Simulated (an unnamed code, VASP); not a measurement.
# KTe (P6_3/mmc) in two plane-wave programs, part 2 of 2

Aim: how closely do two programs agree when they are given the same cell, functional and k mesh? The cell is taken from a series of runs on this material, whose earlier steps may have relaxed, scaled, displaced or heated it; both programs get it as it stands.

VASP 6.6.1 and the unnamed code.

So far. Step 2 (VASP: single point, HSE06): The run ends at a pressure of 0.67 GPa, with forces up to 0.24 eV/Å.

## 3. The unnamed code: single point, HSE06

Level of this step: the unnamed code beside VASP: Kohn-Sham DFT, plane waves, HSE06 (unnamed code).

The unnamed code runs on its PAW soft_1 files.

The same cell, functional, mesh and smearing now go to the unnamed code.

input.yaml

```yaml
crystal:
  lattice:
    - [5.5533101225, 2.85e-08, 0.0]
    - [-2.7766550859, 4.809307627, 0.0]
    - [0.0, 0.0, 11.9887180981]
  atoms:
    - { symbol: K, position: [0.0, 0.0, 0.0] }
    - { symbol: K, position: [0.0, 0.0, 0.5] }
    - { symbol: K, position: [0.3333333333, 0.6666666667, 0.25] }
    - { symbol: K, position: [0.6666666667, 0.3333333333, 0.75] }
    - { symbol: Te, position: [0.3333333333, 0.6666666667, 0.6328339053] }
    - { symbol: Te, position: [0.6666666667, 0.3333333333, 0.1328339053] }
    - { symbol: Te, position: [0.6666666667, 0.3333333333, 0.3671660947] }
    - { symbol: Te, position: [0.3333333333, 0.6666666667, 0.8671660947] }
basis:
  ecutwfc: 420
  xc_grid: 2
hamiltonian:
  xc: hse06
  pseudopotentials: { kind: paw, paw: { folder: soft_1 } }
kpoints:
  mp_grid: { grid: [4, 4, 2] }
scf:
  occupations: { method: fermi_dirac, width: 0.01 }
  max_iter: 150
output:
  forces: true
  stress: true
checkpoint:
  write: "../hse06.run"
  compress: false
  write_wavefunctions: false
  write_every: 100000
```

The run is started by

```
> dft run input.yaml --threads 4 --pin off --max-ram 15073MiB --backend cpu --events-out ev --progress --plain --runs-dir out
```

Numbers of over 12 decimals in the logs are rounded to 6 here.

Output:

```text
Warning: output.stress: scf.convergence.dr2_threshold = 1e-7 eV (the SCF's general default) is looser than the 8e-10 eV advised for a printed stress (1e-10 eV for each atom of the cell: 8). What an SCF threshold leaves in a stress goes as its square root, and in the free energy as the threshold itself, and one threshold admits the most on a small cell: [figures from the program's tests cut] Set scf.convergence.dr2_threshold to 8e-10 eV or tighter. The threshold is an SCF's pass mark: one that does not reach it within its budget of iterations ends unconverged, or closes short of it on a stop that the run arms, and scf.convergence.dr2_threshold's page says what that costs each kind of run
Warning: output.stress: scf.exx.energy_threshold = 1e-6 eV is looser than the 8e-8 eV advised for a stress under a hybrid functional (1e-8 eV for each atom of the cell: 8). Every SCF of the exchange loop can meet its threshold on dr2 while the loop round them stops early: no threshold on dr2 bounds what that leaves in the stress. Set scf.exx.energy_threshold to 8e-8 eV or tighter. The threshold is the loop's pass mark: a loop that does not reach it within its budget of cycles ends unconverged, and scf.exx.energy_threshold's page has the law
Engine: dft, aarch64-unknown-linux-gnu
Pseudopotentials: kind: paw
Pseudopotential: K, paw, valence charge 9, recommended cutoff 420 eV (normal), soft_1/K.paw
Pseudopotential: Te, paw, valence charge 16, recommended cutoff 420 eV (normal), soft_1/Te.paw
Functional definition: HSE06
  parameter a = 0.25
  parameter omega = 0.11/bohr
  exchange = pbe_x - a*pbe_x_sr(omega) + a*exact_x_sr(omega)
  correlation = pbe_c
Crystal: 8 atoms, lattice volume = 320.190 Å³
Basis set: ecut = 420 eV, 6245 PW (Γ), exchange–correlation on 80×80×162 points (8 copies of the dense FFT grid, shifted against one another)
Bands: 60, of which v1, the nominal top of the filled ones, is band 50 counted from 1 (49 counted from 0)
Symmetry: 24 space group operations
Space group: P63/mmc (ITA 194), of the structure as read, at distance tolerance 6.8e-5 Å
k-points: 8 of 32
Non-local potential: K, projectors of the file, l = 0: 3, l = 1: 2, l = 2: 2
Non-local potential: Te, projectors of the file, l = 0: 2, l = 1: 2, l = 2: 2, l = 3: 1
PAW form: soft (Blöchl's): semilocal exchange-correlation on the pseudo side does not see the compensation charge
PAW frozen core: K, regenerated for the run's functional, and the local potential with it (the file was generated under x = pbe(κ = 0.804, μ = 0.219515), c = pbe(β = 0.066725))
PAW frozen core: Te, regenerated for the run's functional, and the local potential with it (the file was generated under x = pbe(κ = 0.804, μ = 0.219515), c = pbe(β = 0.066725))
PAW one-centre angular grid: K, 110 points (default); XC on 64 Gauss nodes
PAW one-centre angular grid: Te, 590 points (default); XC on 64 Gauss nodes
Initial density: superposition of atomic densities (chi_scale 0.1, normalization cell, long waves kept (reshape's long-wave potential 0.00 eV rms))
Initial wavefunctions: pseudopotential atomic-orbital guess
Functional: x = pbe(κ = 0.804, μ = 0.219515), c = pbe(β = 0.066725), warm-up for x = pbe(κ = 0.804, μ = 0.219515) + 0.25 (exact − pbe) at short range (hse, ω = 0.207870 Å⁻¹), c = pbe(β = 0.066725); HSE06 as pw.x's `hse` composes it (authors' and Libxc's form: `xc: wpbeh`)
SCF iter   1: F=—  HF=-34080.233249 eV  |F-HF|=—  |Δ(HF+E_count)|=         —  Δρ=3.12e-2  dr2=5.89e0  ethr=1.00e-1  ⟨swp⟩=9.8  Hψ=1409  notcnv=0
preconditioner: auto → none  [insulator: Δε(μ)=0.706 eV  Ē_g=7.258 eV  σ=0.010 eV  W_gap=1.00  n_scr=50 (ndim 8)  ℏωp=11.0 eV  f_vac=0.014  D(μ)=0.00/eV (n_scr^D=0)]
iter 2 solved again at ethr=5.50e-4 eV; its pass at ethr=5.89e-3 eV (dr2=5.50e-1 eV) is discarded
SCF iter   2: F=—  HF=-34078.119287 eV  |F-HF|=—  |Δ(HF+E_count)|=    2.11e0  Δρ=1.04e-2  dr2=5.65e-1  ethr=5.50e-4  ⟨swp⟩=4.9  Hψ=2610  notcnv=0  defer=6
SCF iter   3: F=—  HF=-34078.045142 eV  |F-HF|=—  |Δ(HF+E_count)|=   7.41e-2  Δρ=4.98e-3  dr2=8.93e-2  ethr=5.50e-4  ⟨swp⟩=5.2  Hψ=1216  notcnv=0  defer=7
SCF iter   4: F=—  HF=-34078.058278 eV  |F-HF|=—  |Δ(HF+E_count)|=   1.31e-2  Δρ=2.20e-3  dr2=2.05e-2  ethr=8.93e-5  ⟨swp⟩=5.6  Hψ=1272  notcnv=0  defer=6
SCF iter   5: F=—  HF=-34078.061738 eV  |F-HF|=—  |Δ(HF+E_count)|=   3.46e-3  Δρ=6.01e-4  dr2=1.28e-3  ethr=2.05e-5  ⟨swp⟩=6.4  Hψ=1245  notcnv=0  defer=12
SCF iter   6: F=-34078.062803 eV  HF=-34078.062757 eV  |F-HF|=4.58e-5  |Δ(HF+E_count)|=   1.02e-3  Δρ=1.01e-4  dr2=3.80e-5  ethr=1.28e-6  ⟨swp⟩=5.9  Hψ=1384  notcnv=0  defer=23
SCF 1 stopped early in 6 iterations: F = -34078.062803 eV  dr2 = 3.80e-5
  greatest PAW one-centre occupation: 0.998 electrons in one spin orbital (limit 2), on the Te atom at site 6 (counted from 0), in its partial waves of l = 2
Initial density: handed on by an earlier stage of this run
Initial wavefunctions: those handed on with the density
Functional: x = pbe(κ = 0.804, μ = 0.219515) + 0.25 (exact − pbe) at short range (hse, ω = 0.207870 Å⁻¹), c = pbe(β = 0.066725); HSE06 as pw.x's `hse` composes it (authors' and Libxc's form: `xc: wpbeh`)
Exchange kernel: α = 0.2500, screened, ω = 0.2079 Å⁻¹, Wigner–Seitz truncation, v(0) = 1046.4367 eV·Å³, q-mesh 4×4×2, nearest image of the exchange supercell L = 22.21 Å, pair-density grid 24×24×50, without the augmentation charges, whose exchange is taken in its separable form by FFT convolution over the k-point mesh (sized by the pseudopotential files, 36×36×81 at the most), smooth part of the exact exchange by density-matrix convolution
Frozen-core exchange: fock
SCF iter   1: F=—  HF=-34099.886663 eV  |F-HF|=—  |Δ(HF+E_count)|=         —  Δρ=2.24e-3  dr2=1.20e-2  ethr=3.80e-7  ⟨swp⟩=13.2  Hψ=2655  notcnv=0
preconditioner: auto → none  [insulator: Δε(μ)=1.435 eV  Ē_g=13.873 eV  σ=0.010 eV  W_gap=1.00  n_scr=50 (ndim 8)  ℏωp=15.0 eV  f_vac=0.112  D(μ)=0.00/eV (n_scr^D=0)]
SCF iter   2: F=—  HF=-34099.884833 eV  |F-HF|=—  |Δ(HF+E_count)|=   1.83e-3  Δρ=6.09e-4  dr2=2.00e-3  ethr=3.80e-7  ⟨swp⟩=5.1  Hψ=1823  notcnv=0
SCF iter   3: F=—  HF=-34099.899096 eV  |F-HF|=—  |Δ(HF+E_count)|=   1.43e-2  Δρ=3.82e-4  dr2=3.58e-4  ethr=3.80e-7  ⟨swp⟩=6.1  Hψ=1759  notcnv=0  defer=3
SCF iter   4: F=—  HF=-34099.899025 eV  |F-HF|=—  |Δ(HF+E_count)|=   7.08e-5  Δρ=5.01e-5  dr2=2.66e-5  ethr=3.33e-7  ⟨swp⟩=3.1  Hψ=979  notcnv=0  defer=1
SCF iter   5: F=-34099.899230 eV  HF=-34099.899232 eV  |F-HF|=2.17e-6  |Δ(HF+E_count)|=   2.06e-4  Δρ=4.25e-5  dr2=5.40e-6  ethr=5.58e-9  ⟨swp⟩=5.4  Hψ=1802  notcnv=0  defer=2
SCF 2 stopped early in 5 iterations: F = -34099.899230 eV  dr2 = 5.40e-6
  Residual-converged pass: ⟨swp⟩=4.0  Hψ=1260  notcnv=0  max |occ|·‖R‖ = 6.6e-6 eV (tolerance 6.7e-6 eV)  dr2=5.40e-6  dr2_onsite=3.22e-7  max |Δocc| = 0.0e0
  greatest PAW one-centre occupation: 0.998 electrons in one spin orbital (limit 2), on the Te atom at site 7 (counted from 0), in its partial waves of l = 2
hybrid outer 1: dexx = +1.592e-2 eV, tail = 7.42e-5 eV
Exchange kernel: α = 0.2500, screened, ω = 0.2079 Å⁻¹, Wigner–Seitz truncation, v(0) = 1046.4367 eV·Å³, q-mesh 4×4×2, nearest image of the exchange supercell L = 22.21 Å, pair-density grid 24×24×50, without the augmentation charges, whose exchange is taken in its separable form by FFT convolution over the k-point mesh (sized by the pseudopotential files, 36×36×81 at the most), smooth part of the exact exchange by density-matrix convolution
Frozen-core exchange: fock
SCF iter   1: F=—  HF=-34099.899177 eV  |F-HF|=—  |Δ(HF+E_count)|=         —  Δρ=2.87e-5  dr2=1.71e-6  ethr=3.71e-7  ⟨swp⟩=8.5  Hψ=1142  notcnv=0
preconditioner: auto → none  [insulator: Δε(μ)=1.469 eV  Ē_g=13.900 eV  σ=0.010 eV  W_gap=1.00  n_scr=50 (ndim 8)  ℏωp=15.0 eV  f_vac=0.123  D(μ)=0.00/eV (n_scr^D=0)]
SCF iter   2: F=—  HF=-34099.899178 eV  |F-HF|=—  |Δ(HF+E_count)|=   1.15e-7  Δρ=1.23e-5  dr2=3.27e-7  ethr=1.58e-9  ⟨swp⟩=4.2  Hψ=1200  notcnv=0
SCF iter   3: F=—  HF=-34099.899178 eV  |F-HF|=—  |Δ(HF+E_count)|=   3.62e-7  Δρ=2.12e-6  dr2=5.10e-8  ethr=2.29e-10  ⟨swp⟩=5.6  Hψ=1334  notcnv=0  defer=12
SCF iter   4: F=—  HF=-34099.899178 eV  |F-HF|=—  |Δ(HF+E_count)|=   9.59e-8  Δρ=1.05e-6  dr2=7.09e-9  ethr=2.23e-11  ⟨swp⟩=5.9  Hψ=1238  notcnv=0  defer=15
SCF iter   5: F=-34099.899178 eV  HF=-34099.899178 eV  |F-HF|=2.47e-10  |Δ(HF+E_count)|=   3.80e-9  Δρ=3.38e-7  dr2=3.48e-10  ethr=6.04e-12  ⟨swp⟩=5.8  Hψ=1149  notcnv=0  defer=13
SCF 3 converged in 5 iterations: F = -34099.899178 eV  dr2 = 3.48e-10
  Residual-converged pass: ⟨swp⟩=3.0  Hψ=1220  notcnv=0  max |occ|·‖R‖ = 7.6e-7 eV (tolerance 8.9e-7 eV)  dr2=3.37e-10  dr2_onsite=7.01e-11  max |Δocc| = 0.0e0
hybrid outer 2: dexx = +5.321e-7 eV, tail = 2.00e-8 eV, Δε = 2.84e-3 eV (about 9.30e-5 eV left of the loop's levels), ΔF = 3.12e-3 eV/Å (tail 4.41e-4)
hybrid SCF converged: 2 outer / 10 inner (+6 warm-up), last move |dexx| = 5.32e-7 eV, tail = 2.00e-8 eV
Stability not checked: this state was not tested for a lower state beside it, because the functional holds exact exchange (a hybrid, or Hartree-Fock), whose exchange loop this test does not read (fock_operator; see scf.lower_state_search)
Free energy (F): -34099.899178 eV
Frozen-core exchange: fock
Harris-Foulkes:  -34099.899178 eV  (|F-HF|=2.47e-10)
Internal energy: -34099.899178 eV  (E = F + TS)
E sigma→0 (E₀):  -34099.899178 eV
Fermi energy:    4.899336 eV
--- Per-component energies (eV) ---
  E_band       = -1844.486573
  E_kinetic    = 1709.758698
  E_local      = -10385.667047  (includes V_loc(G=0)·N_el)
  E_nonlocal   = 311.276738
  E_hartree    = 4752.324622
  E_xc         = -826.914885
  E_vxc        = -852.041177  (∫ρ·V_xc dr)
  E_exx        = -276.985937  (= α·E_x^exact, valence–valence)
  E_paw        = -21769.606382  (= ΣΔE_a)
  E_vpaw       = -1578.492451  (= ΣTr[D̂ρ^β])
  E_aug_tail   = 0.000344  (compensation charges beyond the density's cutoff)
  E_ewald      = -7612.798022
  E_core_change = -1.287305  (= ΣΔE_core)
  E_smearing   = -0.000000  (= −TS)
  E_closure    = -0.000001  (closes the sum)
  Σ components = -34099.899178   (vs F -34099.899178, Δ=0.00e0)
--- Forces (eV/Å), atoms counted from 1 ---
  atom   1  K     -0.00000000    -0.00000000     0.00000000
  atom   2  K      0.00000000    -0.00000000     0.00000000
  atom   3  K     -0.00000000    -0.00000000     0.00000000
  atom   4  K      0.00000000     0.00000000     0.00000000
  atom   5  Te    -0.00000000    -0.00000000     0.19624834
  atom   6  Te    -0.00000000     0.00000000     0.19624834
  atom   7  Te     0.00000000     0.00000000    -0.19624834
  atom   8  Te     0.00000000    -0.00000000    -0.19624834
  max |Σ_I F_I| component: 5.20e-18 eV/Å
--- Stress (GPa, compression-positive) ---
        0.843538       0.000000      -0.000000
        0.000000       0.843538       0.000000
       -0.000000       0.000000       0.457336
  P = ⅓ Tr σ = 0.7148 GPa (7.148 kbar)
--- Band table (eV; the first three rows and the last of 8) ---
  k-point 0: bands = [... 46 lower, 3.4271, 3.4271, 4.1616, 4.1616, 5.6301, 7.1354]
  k-point 1: bands = [... 46 lower, 3.8207, 3.8207, 3.8207, 3.8207, 6.2358, 6.2358]
  k-point 2: bands = [... 46 lower, 3.2536, 3.3847, 3.6378, 4.0377, 6.0962, 7.0587]
  k-point 7: bands = [... 46 lower, 3.4520, 3.4520, 3.6498, 3.6498, 6.4019, 6.4019]
  guard bands above this table: 8 of the run's 60 bands. The solve was not asked for them (output.publish_guard_bands: true or output.eigenvalues: true publishes all)
```

Run time: 52 s. Hardware: 4 threads of Arm Neoverse V1, shared host; peak memory 4.3 GiB.

The run ends at a pressure of 0.71 GPa, with forces up to 0.20 eV/Å.

## 4. Differences

Known differences besides the potentials themselves: exact exchange at q = 0 is treated differently, which shows on coarse meshes; VASP keeps PBE cores, the unnamed code makes them for the functional; the data sets hold 100 valence electrons in the unnamed code (on its PAW soft_1 files) and 60 in VASP; the cutoff is 420 eV in the unnamed code and 400 eV in VASP; VASP takes a coarser grid for exact exchange (PRECFOCK = Fast). Total energies have different zeros and are not compared.

Both answers:

| quantity | unnamed code | VASP | difference |
| --- | --- | --- | --- |
| pressure (GPa) | 0.71 | 0.67 | +0.05 |
| gap on the k mesh (eV) | 1.469 | 1.430 | +0.038 |

Forces (eV/Å; atoms numbered as in POSCAR):

| atom | unnamed code x, y, z | VASP x, y, z |
| --- | --- | --- |
| K1 | 0.000, 0.000, 0.000 | 0.000, 0.000, 0.000 |
| K2 | 0.000, 0.000, 0.000 | 0.000, 0.000, 0.000 |
| K3 | 0.000, 0.000, 0.000 | 0.000, 0.000, 0.000 |
| K4 | 0.000, 0.000, 0.000 | 0.000, 0.000, 0.000 |
| Te5 | 0.000, 0.000, 0.196 | 0.000, 0.000, 0.237 |
| Te6 | 0.000, 0.000, 0.196 | 0.000, 0.000, 0.237 |
| Te7 | 0.000, 0.000, -0.196 | 0.000, 0.000, -0.237 |
| Te8 | 0.000, 0.000, -0.196 | 0.000, 0.000, -0.237 |

The forces differ by 17 meV/Å r.m.s., which is 17.1 % of the r.m.s. force of 0.097 eV/Å (both taken over all components). A gap on the mesh is an upper bound, since the band edges may lie between its points.

## 5. Outcome

| Item | Value |
| --- | --- |
| r.m.s. force difference (single point, HSE06) | 17 meV/Å |

What this shows: The r.m.s. force difference is 17 meV/Å (single point, HSE06), beyond the 12 meV/Å picked in this series as the mark of a large difference. The data sets hold unlike numbers of valence electrons (100 in the unnamed code and 60 in VASP), so part of the differences may come from the potentials. What causes the difference of the single point, HSE06 pair stays open here. Such differences can come from data sets, numerical settings and the points named under the comparisons, not from the functional's error against experiment.

[Lines on the potential files, build, host, timing and source positions are cut from VASP's logs without a mark.]

[Logs are printed without paths, hosts, clocks, repeated set-up lines and the standing remarks that a program may print on its own settings, such as how far it seeks lower states.]

[Hosts, paths, dates, database ids (printed as entryN), source tags and the programs' standing remarks are cut or masked in the printed files.]

[VASP runs that did not converge can be left out without a line of their own.]
